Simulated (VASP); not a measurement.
# LaTl (Pm-3m) in VASP: notebook, part 2 of 2

VASP 6.6.1. Earlier steps stand in the parts before.

### Step 4. Electric field gradients, PBEsol (31.10 Å³/atom)

This run uses another cell than the first one, of 31.10 Å³/atom.

INCAR

```
PREC = Accurate
ENCUT = 520
EDIFF = 1E-8
ISMEAR = -1
SIGMA = 0.05
LREAL = False
LASPH = True
NELM = 80
ALGO = Normal
ISIF = 2
LWAVE = False
LCHARG = False
GGA = PS
LEFG = True
NBANDS = 19
```

KPOINTS

```
regular mesh
0
Gamma
  10 10 10
```

POSCAR

```
LaTl
1.0
    3.9620669848      0.0000000000      0.0000000000
    0.0000000000      3.9620669848      0.0000000000
    0.0000000000      0.0000000000      3.9620669848
La Tl
1 1
Direct
    0.0000000000      0.0000000000      0.0000000000
    0.5000000000      0.5000000000      0.5000000000
```

Potentials or basis: VASP PAW PBE potentials, release 64 (La, Tl_d).

Run with:

```sh
cat potpaw_PBE.64/La/POTCAR potpaw_PBE.64/Tl_d/POTCAR > POTCAR
mpirun -np 1 vasp_std > vasp.out
```

OUTCAR:

```text
PREC = Accurate
   ENCUT = 520
   EDIFF = 1E-8
   ISMEAR = -1
   LREAL = False
   LASPH = True
   NELM = 80
   ISIF = 2
   GGA = PS

 ion  position               nearest neighbor table
   1  0.000  0.000  0.000-   2 3.43   2 3.43   2 3.43   2 3.43   2 3.43   2 3.43   2 3.43   2 3.43

   2  0.500  0.500  0.500-   1 3.43   1 3.43   1 3.43   1 3.43   1 3.43   1 3.43   1 3.43   1 3.43

  LATTYP: Found a simple cubic cell.
 ALAT       =     3.9620669848

  Lattice vectors:

[... 742 lines left out ...]
  ---------------------------------------------------
  free  energy   TOTEN  =        -8.9025423258 eV

  energy  without entropy=       -8.8899968507  energy(sigma->0) =       -8.89626959

 Electric field gradients (V/A^2)
---------------------------------------------------------------------
 ion       V_xx      V_yy      V_zz      V_xy      V_xz      V_yz
---------------------------------------------------------------------
   1       0.000     0.000    -0.000    -0.000     0.000    -0.000
   2      -0.000    -0.000    -0.000     0.000     0.000     0.000
---------------------------------------------------------------------

 Electric field gradients after diagonalization (V/A^2)
 (convention: |V_zz| > |V_xx| > |V_yy|)
----------------------------------------------------------------------
 ion       V_xx      V_yy      V_zz     asymmetry (V_yy - V_xx)/ V_zz
----------------------------------------------------------------------
   1      -0.000     0.000     0.000       0.816
   2      -0.000    -0.000    -0.000      -0.382
----------------------------------------------------------------------

           NMR quadrupolar parameters

 Cq : quadrupolar parameter    Cq=e*Q*V_zz/h
 eta: asymmetry parameters     (V_yy - V_xx)/ V_zz
 Q  : nuclear electric quadrupole moment in mb (millibarn)
----------------------------------------------------------------------
 ion       Cq(MHz)       eta       Q (mb)
----------------------------------------------------------------------
   1       0.000       0.816       1.000
   2      -0.000      -0.382       1.000
----------------------------------------------------------------------
```

OSZICAR:

```text
N       E                     dE             d eps       ncg     rms          rms(c)
DAV:   1     0.213279638056E+03    0.21328E+03   -0.99308E+03  2264   0.175E+03
DAV:   2     0.130469972016E+02   -0.20023E+03   -0.18425E+03  2822   0.274E+02
DAV:   3    -0.781715715099E+01   -0.20864E+02   -0.19464E+02  2767   0.129E+02
DAV:   4    -0.906459704676E+01   -0.12474E+01   -0.12111E+01  4018   0.226E+01
DAV:   5    -0.909303329228E+01   -0.28436E-01   -0.28412E-01  2994   0.293E+00    0.310E+00
DAV:   6    -0.892796069466E+01    0.16507E+00   -0.51302E-01  3288   0.454E+00    0.201E+00
DAV:   7    -0.890533331558E+01    0.22627E-01   -0.63224E-02  2928   0.180E+00    0.111E+00
DAV:   8    -0.890157229087E+01    0.37610E-02   -0.13964E-02  3401   0.794E-01    0.112E-01
DAV:   9    -0.890199755848E+01   -0.42527E-03   -0.14470E-03  3984   0.268E-01    0.768E-02
DAV:  10    -0.890247900830E+01   -0.48145E-03   -0.30616E-03  2738   0.304E-01    0.624E-02
DAV:  11    -0.890251385113E+01   -0.34843E-04   -0.49143E-04  4120   0.125E-01    0.236E-02
DAV:  12    -0.890253787919E+01   -0.24028E-04   -0.17030E-04  2694   0.702E-02    0.137E-02
DAV:  13    -0.890254275427E+01   -0.48751E-05   -0.63157E-05  4213   0.354E-02    0.664E-03
DAV:  14    -0.890254250698E+01    0.24729E-06   -0.11686E-06  3233   0.798E-03    0.369E-03
DAV:  15    -0.890254243529E+01    0.71691E-07   -0.12845E-06  3198   0.671E-03    0.134E-03
DAV:  16    -0.890254239695E+01    0.38335E-07   -0.14614E-07  3970   0.168E-03    0.952E-04
DAV:  17    -0.890254232002E+01    0.76934E-07   -0.10336E-07  3200   0.202E-03    0.673E-05
DAV:  18    -0.890254232577E+01   -0.57544E-08   -0.55858E-09  1844   0.586E-04
   1 F= -.89025423E+01 E0= -.88962696E+01  d E =-.125455E-01
```

stdout:

```text
POSCAR found type information on POSCAR LaTl
 POSCAR found :  2 types and       2 ions
 scaLAPACK will be used
 -----------------------------------------------------------------------------
|                                                                             |
|                                                                             |
|     You enforced a specific xc type in the INCAR file but a different       |
|     I HOPE YOU KNOW WHAT YOU ARE DOING!                                     |
|                                                                             |
 -----------------------------------------------------------------------------

 LDA part: xc-table for (Slater+PW92), standard interpolation
 POSCAR, INCAR and KPOINTS ok, starting setup
 FFT: planning ... GRIDC
 FFT: planning ... GRID_SOFT
 FFT: planning ... GRID
 WAVECAR not read
 entering main loop
ion   1

ion   2
```

It took 2.1 min on 1 thread of Intel Xeon 8259CL, shared host; peak memory 0.24 GiB.

What came out:

- Free energy: -8.9025 eV
- Pressure: -1.7 GPa
- Band gap on the k mesh: zero (bands 12 and 13 overlap by 2.48 eV)
- Largest electric field gradient by atom: zero within the noise of the run

Caveat: the PAW data sets were made with another functional, which shifts forces and pressure a little; spin-orbit coupling is left out, which moves the levels of the heavy elements.

### Step 5. Electric field gradients, PBEsol (31.10 Å³/atom)

This run uses another cell than the first one, of 31.10 Å³/atom.

INCAR

```
SYSTEM = LaTl
PREC = Accurate
ENCUT = 520
EDIFF = 1E-8
ISMEAR = -1
SIGMA = 0.05
LREAL = .False.
LASPH = .True.
NELM = 80
ALGO = Normal
ISIF = 2
LWAVE = .False.
LCHARG = .False.
GGA = PS
LEFG = .True.
NBANDS = 19
```

KPOINTS

```
Automatic mesh
0
Gamma
  10 10 10
  0 0 0
```

POSCAR is that of step 4.

Potentials or basis: VASP PAW PBE potentials, release 64 (La, Tl_d).

Run with:

```sh
cat potpaw_PBE.64/La/POTCAR potpaw_PBE.64/Tl_d/POTCAR > POTCAR
mpirun -np 1 vasp_std > vasp.out
```

OUTCAR:

```text
SYSTEM = LaTl
   PREC = Accurate
   ENCUT = 520
   EDIFF = 1E-8
   ISMEAR = -1
   LREAL = .False.
   LASPH = .True.
   NELM = 80
   ISIF = 2
   GGA = PS

 ion  position               nearest neighbor table
   1  0.000  0.000  0.000-   2 3.43   2 3.43   2 3.43   2 3.43   2 3.43   2 3.43   2 3.43   2 3.43

   2  0.500  0.500  0.500-   1 3.43   1 3.43   1 3.43   1 3.43   1 3.43   1 3.43   1 3.43   1 3.43

  LATTYP: Found a simple cubic cell.
 ALAT       =     3.9620669848

  Lattice vectors:

 A1 = (   3.9620669848,   0.0000000000,   0.0000000000)
 A2 = (   0.0000000000,   3.9620669848,   0.0000000000)
 A3 = (   0.0000000000,   0.0000000000,   3.9620669848)

Analysis of symmetry for initial positions (statically):
=====================================================================
 Subroutine PRICEL returns:
 Original cell was already a primitive cell.

 Routine SETGRP: Setting up the symmetry group for a
 simple cubic supercell.

 Subroutine GETGRP returns: Found 48 space group operations
 (whereof 48 operations were pure point group operations)
 out of a pool of 48 trial point group operations.

The static configuration has the point symmetry O_h .

Analysis of symmetry for dynamics (positions and initial velocities):
=====================================================================
 Subroutine PRICEL returns:
 Original cell was already a primitive cell.

 Routine SETGRP: Setting up the symmetry group for a
 simple cubic supercell.

 Subroutine GETGRP returns: Found 48 space group operations
 (whereof 48 operations were pure point group operations)
 out of a pool of 48 trial point group operations.

The dynamic configuration has the point symmetry O_h .

[... 156 lines left out ...]
      2      -8.7489      2.00000
      3      -8.7489      2.00000
      4      -8.7489      2.00000
      5      -3.6131      2.00000
      6      -3.6131      2.00000
[... 505 lines left out ...]
      6      -3.5026      2.00000
[... 11 lines left out ...]
     18       9.5099      0.00000
     19       9.6143      0.00000

 [... further k-points ...]

------------------------ aborting loop because EDIFF is reached ----------------------------------------

  FORCE on cell =-STRESS in cart. coord.  units (eV):
  Direction    XX          YY          ZZ          XY          YZ          ZX
  --------------------------------------------------------------------------------------
  -------------------------------------------------------------------------------------
  Total       -0.6651278     -0.6651278     -0.6651278     -0.0000000      0.0000000     -0.0000000
  in kB      -17.1336643    -17.1336643    -17.1336643     -0.0000000      0.0000000     -0.0000000
  external PRESSURE =     -17.1336643 kB  Pullay stress =       0.0000000 kB

 VOLUME and BASIS-vectors are now :
 -----------------------------------------------------------------------------
  energy-cutoff  :      520.00
  volume of cell :       62.20
      direct lattice vectors                 reciprocal lattice vectors
     3.962066985  0.000000000  0.000000000     0.252393512  0.000000000  0.000000000
     0.000000000  3.962066985  0.000000000     0.000000000  0.252393512  0.000000000
     0.000000000  0.000000000  3.962066985     0.000000000  0.000000000  0.252393512

 POSITION                                       TOTAL-FORCE (eV/Angst)
 -----------------------------------------------------------------------------------
      0.00000      0.00000      0.00000         0.000000      0.000000      0.000000
      1.98103      1.98103      1.98103         0.000000      0.000000      0.000000
 -----------------------------------------------------------------------------------
    total drift:                                0.000000      0.000000      0.000000

  FREE ENERGIE OF THE ION-ELECTRON SYSTEM (eV)
  ---------------------------------------------------
  free  energy   TOTEN  =        -8.9025423258 eV

  energy  without entropy=       -8.8899968507  energy(sigma->0) =       -8.89626959

 Electric field gradients (V/A^2)
---------------------------------------------------------------------
 ion       V_xx      V_yy      V_zz      V_xy      V_xz      V_yz
---------------------------------------------------------------------
   1       0.000     0.000    -0.000    -0.000     0.000    -0.000
   2      -0.000    -0.000    -0.000     0.000     0.000     0.000
---------------------------------------------------------------------

 Electric field gradients after diagonalization (V/A^2)
 (convention: |V_zz| > |V_xx| > |V_yy|)
----------------------------------------------------------------------
 ion       V_xx      V_yy      V_zz     asymmetry (V_yy - V_xx)/ V_zz
----------------------------------------------------------------------
   1      -0.000     0.000     0.000       0.816
   2      -0.000    -0.000    -0.000      -0.382
----------------------------------------------------------------------

           NMR quadrupolar parameters

 Cq : quadrupolar parameter    Cq=e*Q*V_zz/h
 eta: asymmetry parameters     (V_yy - V_xx)/ V_zz
 Q  : nuclear electric quadrupole moment in mb (millibarn)
----------------------------------------------------------------------
 ion       Cq(MHz)       eta       Q (mb)
----------------------------------------------------------------------
   1       0.000       0.816       1.000
   2      -0.000      -0.382       1.000
----------------------------------------------------------------------
```

Run time: 2.3 min. Hardware: 1 thread of Intel Xeon 8259CL, shared host; peak memory 0.24 GiB.

What came out:

* Free energy: -8.9025 eV
* Pressure: -1.7 GPa
* Band gap on the k mesh: zero (bands 12 and 13 overlap by 2.48 eV)
* Largest electric field gradient by atom: zero within the noise of the run

Caveat: the PAW data sets were made with another functional, which shifts forces and pressure a little; spin-orbit coupling is left out, which moves the levels of the heavy elements.

### Step 6. Electric field gradients, PBEsol (32.32 Å³/atom)

This run uses another cell than the first one, of 32.32 Å³/atom.

INCAR

```
ALGO = Normal
EDIFF = 1E-8
ENCUT = 520
GGA = PS
ISIF = 2
ISMEAR = -1
LASPH = True
LCHARG = False
LEFG = True
LREAL = False
LWAVE = False
NBANDS = 19
NELM = 100
PREC = Accurate
SIGMA = 0.05
```

KPOINTS

```
k-points
0
Gamma
  10 10 10
```

POSCAR

```
LaTl
1.0
    4.0131960690      0.0000000000      0.0000000000
    0.0000000000      4.0131960690      0.0000000000
    0.0000000000      0.0000000000      4.0131960690
La Tl
1 1
Direct
    0.0000000000      0.0000000000      0.0000000000
    0.5000000000      0.5000000000      0.5000000000
```

Potentials or basis: VASP PAW PBE potentials, release 64 (La, Tl_d).

Run with:

```sh
cat potpaw_PBE.64/La/POTCAR potpaw_PBE.64/Tl_d/POTCAR > POTCAR
mpirun -np 1 vasp_std > vasp.out
```

OUTCAR:

```text
EDIFF = 1E-8
   ENCUT = 520
   GGA = PS
   ISIF = 2
   ISMEAR = -1
   LASPH = True
   LREAL = False
   NELM = 100
   PREC = Accurate

 ion  position               nearest neighbor table
   1  0.000  0.000  0.000-   2 3.48   2 3.48   2 3.48   2 3.48   2 3.48   2 3.48   2 3.48   2 3.48

   2  0.500  0.500  0.500-   1 3.48   1 3.48   1 3.48   1 3.48   1 3.48   1 3.48   1 3.48   1 3.48

  LATTYP: Found a simple cubic cell.
 ALAT       =     4.0131960690

  Lattice vectors:

 A1 = (   4.0131960690,   0.0000000000,   0.0000000000)
 A2 = (   0.0000000000,   4.0131960690,   0.0000000000)
 A3 = (   0.0000000000,   0.0000000000,   4.0131960690)

Analysis of symmetry for initial positions (statically):
=====================================================================
 Subroutine PRICEL returns:
 Original cell was already a primitive cell.

 Routine SETGRP: Setting up the symmetry group for a
 simple cubic supercell.

 Subroutine GETGRP returns: Found 48 space group operations
 (whereof 48 operations were pure point group operations)
 out of a pool of 48 trial point group operations.

The static configuration has the point symmetry O_h .

Analysis of symmetry for dynamics (positions and initial velocities):
=====================================================================
 Subroutine PRICEL returns:
 Original cell was already a primitive cell.

 Routine SETGRP: Setting up the symmetry group for a
 simple cubic supercell.

 Subroutine GETGRP returns: Found 48 space group operations
 (whereof 48 operations were pure point group operations)
 out of a pool of 48 trial point group operations.

The dynamic configuration has the point symmetry O_h .
[... 156 lines left out ...]
      1     -25.7460      2.00000
      2      -9.2367      2.00000
      3      -9.2367      2.00000
      4      -9.2367      2.00000
      5      -3.9421      2.00000
      6      -3.9421      2.00000
[... 505 lines left out ...]
      6      -3.8483      2.00000
[... 11 lines left out ...]
     18       9.0142      0.00000
     19       9.1087      0.00000

 [... further k-points ...]

------------------------ aborting loop because EDIFF is reached ----------------------------------------

  FORCE on cell =-STRESS in cart. coord.  units (eV):
  Direction    XX          YY          ZZ          XY          YZ          ZX
  --------------------------------------------------------------------------------------
  -------------------------------------------------------------------------------------
  Total       -1.3574624     -1.3574624     -1.3574624     -0.0000000      0.0000000     -0.0000000
  in kB      -33.6486190    -33.6486190    -33.6486190     -0.0000000      0.0000000     -0.0000000
  external PRESSURE =     -33.6486190 kB  Pullay stress =       0.0000000 kB

 VOLUME and BASIS-vectors are now :
 -----------------------------------------------------------------------------
  energy-cutoff  :      520.00
  volume of cell :       64.64
      direct lattice vectors                 reciprocal lattice vectors
     4.013196069  0.000000000  0.000000000     0.249177958  0.000000000  0.000000000
     0.000000000  4.013196069  0.000000000     0.000000000  0.249177958  0.000000000
     0.000000000  0.000000000  4.013196069     0.000000000  0.000000000  0.249177958

 POSITION                                       TOTAL-FORCE (eV/Angst)
 -----------------------------------------------------------------------------------
      0.00000      0.00000      0.00000         0.000000      0.000000      0.000000
      2.00660      2.00660      2.00660         0.000000      0.000000      0.000000
 -----------------------------------------------------------------------------------
    total drift:                                0.000000      0.000000      0.000000

  FREE ENERGIE OF THE ION-ELECTRON SYSTEM (eV)
  ---------------------------------------------------
  free  energy   TOTEN  =        -8.8641388183 eV

  energy  without entropy=       -8.8515882381  energy(sigma->0) =       -8.85786353

 Electric field gradients (V/A^2)
---------------------------------------------------------------------
 ion       V_xx      V_yy      V_zz      V_xy      V_xz      V_yz
---------------------------------------------------------------------
   1       0.000    -0.000     0.000     0.000    -0.000    -0.000
   2       0.000     0.000    -0.000     0.000     0.000     0.000
---------------------------------------------------------------------

 Electric field gradients after diagonalization (V/A^2)
 (convention: |V_zz| > |V_xx| > |V_yy|)
----------------------------------------------------------------------
 ion       V_xx      V_yy      V_zz     asymmetry (V_yy - V_xx)/ V_zz
----------------------------------------------------------------------
   1       0.000    -0.000     0.000      -0.657
   2       0.000     0.000    -0.000       0.194
----------------------------------------------------------------------

           NMR quadrupolar parameters

 Cq : quadrupolar parameter    Cq=e*Q*V_zz/h
 eta: asymmetry parameters     (V_yy - V_xx)/ V_zz
 Q  : nuclear electric quadrupole moment in mb (millibarn)
----------------------------------------------------------------------
 ion       Cq(MHz)       eta       Q (mb)
----------------------------------------------------------------------
   1       0.000      -0.657       1.000
   2      -0.000       0.194       1.000
----------------------------------------------------------------------
```

stdout:

```text
POSCAR found type information on POSCAR LaTl
 POSCAR found :  2 types and       2 ions
 scaLAPACK will be used
 -----------------------------------------------------------------------------
|                                                                             |
|                                                                             |
|     You enforced a specific xc type in the INCAR file but a different       |
|     I HOPE YOU KNOW WHAT YOU ARE DOING!                                     |
|                                                                             |
 -----------------------------------------------------------------------------

 LDA part: xc-table for (Slater+PW92), standard interpolation
 POSCAR, INCAR and KPOINTS ok, starting setup
 FFT: planning ... GRIDC
 FFT: planning ... GRID_SOFT
 FFT: planning ... GRID
 WAVECAR not read
 entering main loop
ion   1

ion   2
```

It took 2.3 min on 1 thread of Intel Xeon 8259CL, shared host; peak memory 0.24 GiB.

What came out:

- Free energy: -8.8641 eV
- Pressure: -3.4 GPa
- Band gap on the k mesh: zero (bands 12 and 13 overlap by 2.38 eV)
- Largest electric field gradient by atom: zero within the noise of the run

Caveat: the cell stands under tension; the PAW data sets were made with another functional, which shifts forces and pressure a little; spin-orbit coupling is left out, which moves the levels of the heavy elements.

### Step 7. Summary

| cell | gap on the mesh (eV) | pressure (GPa) |
| --- | --- | --- |
| a = 3.883 Å, 2 atoms | none | 1.6 |
| a = 3.923 Å, 2 atoms | none | -0.2 |
| a = 3.962 Å, 2 atoms | none | -1.7 |
| a = 4.013 Å, 2 atoms | none | -3.4 |

Alike in all rows: task electric field gradients; level PBEsol; potentials or basis VASP PAW PBE potentials, release 64 (La, Tl_d); no spin polarisation; k mesh 10 × 10 × 10; cutoff (eV) 520; smearing fermi-dirac 0.05 eV.

Caveats: the PAW data sets were made with another functional, which shifts forces and pressure a little; spin-orbit coupling is left out, which moves the levels of the heavy elements; the cell stands under tension (at least some runs).

Absolute energies hang on the potentials; compare differences alone.
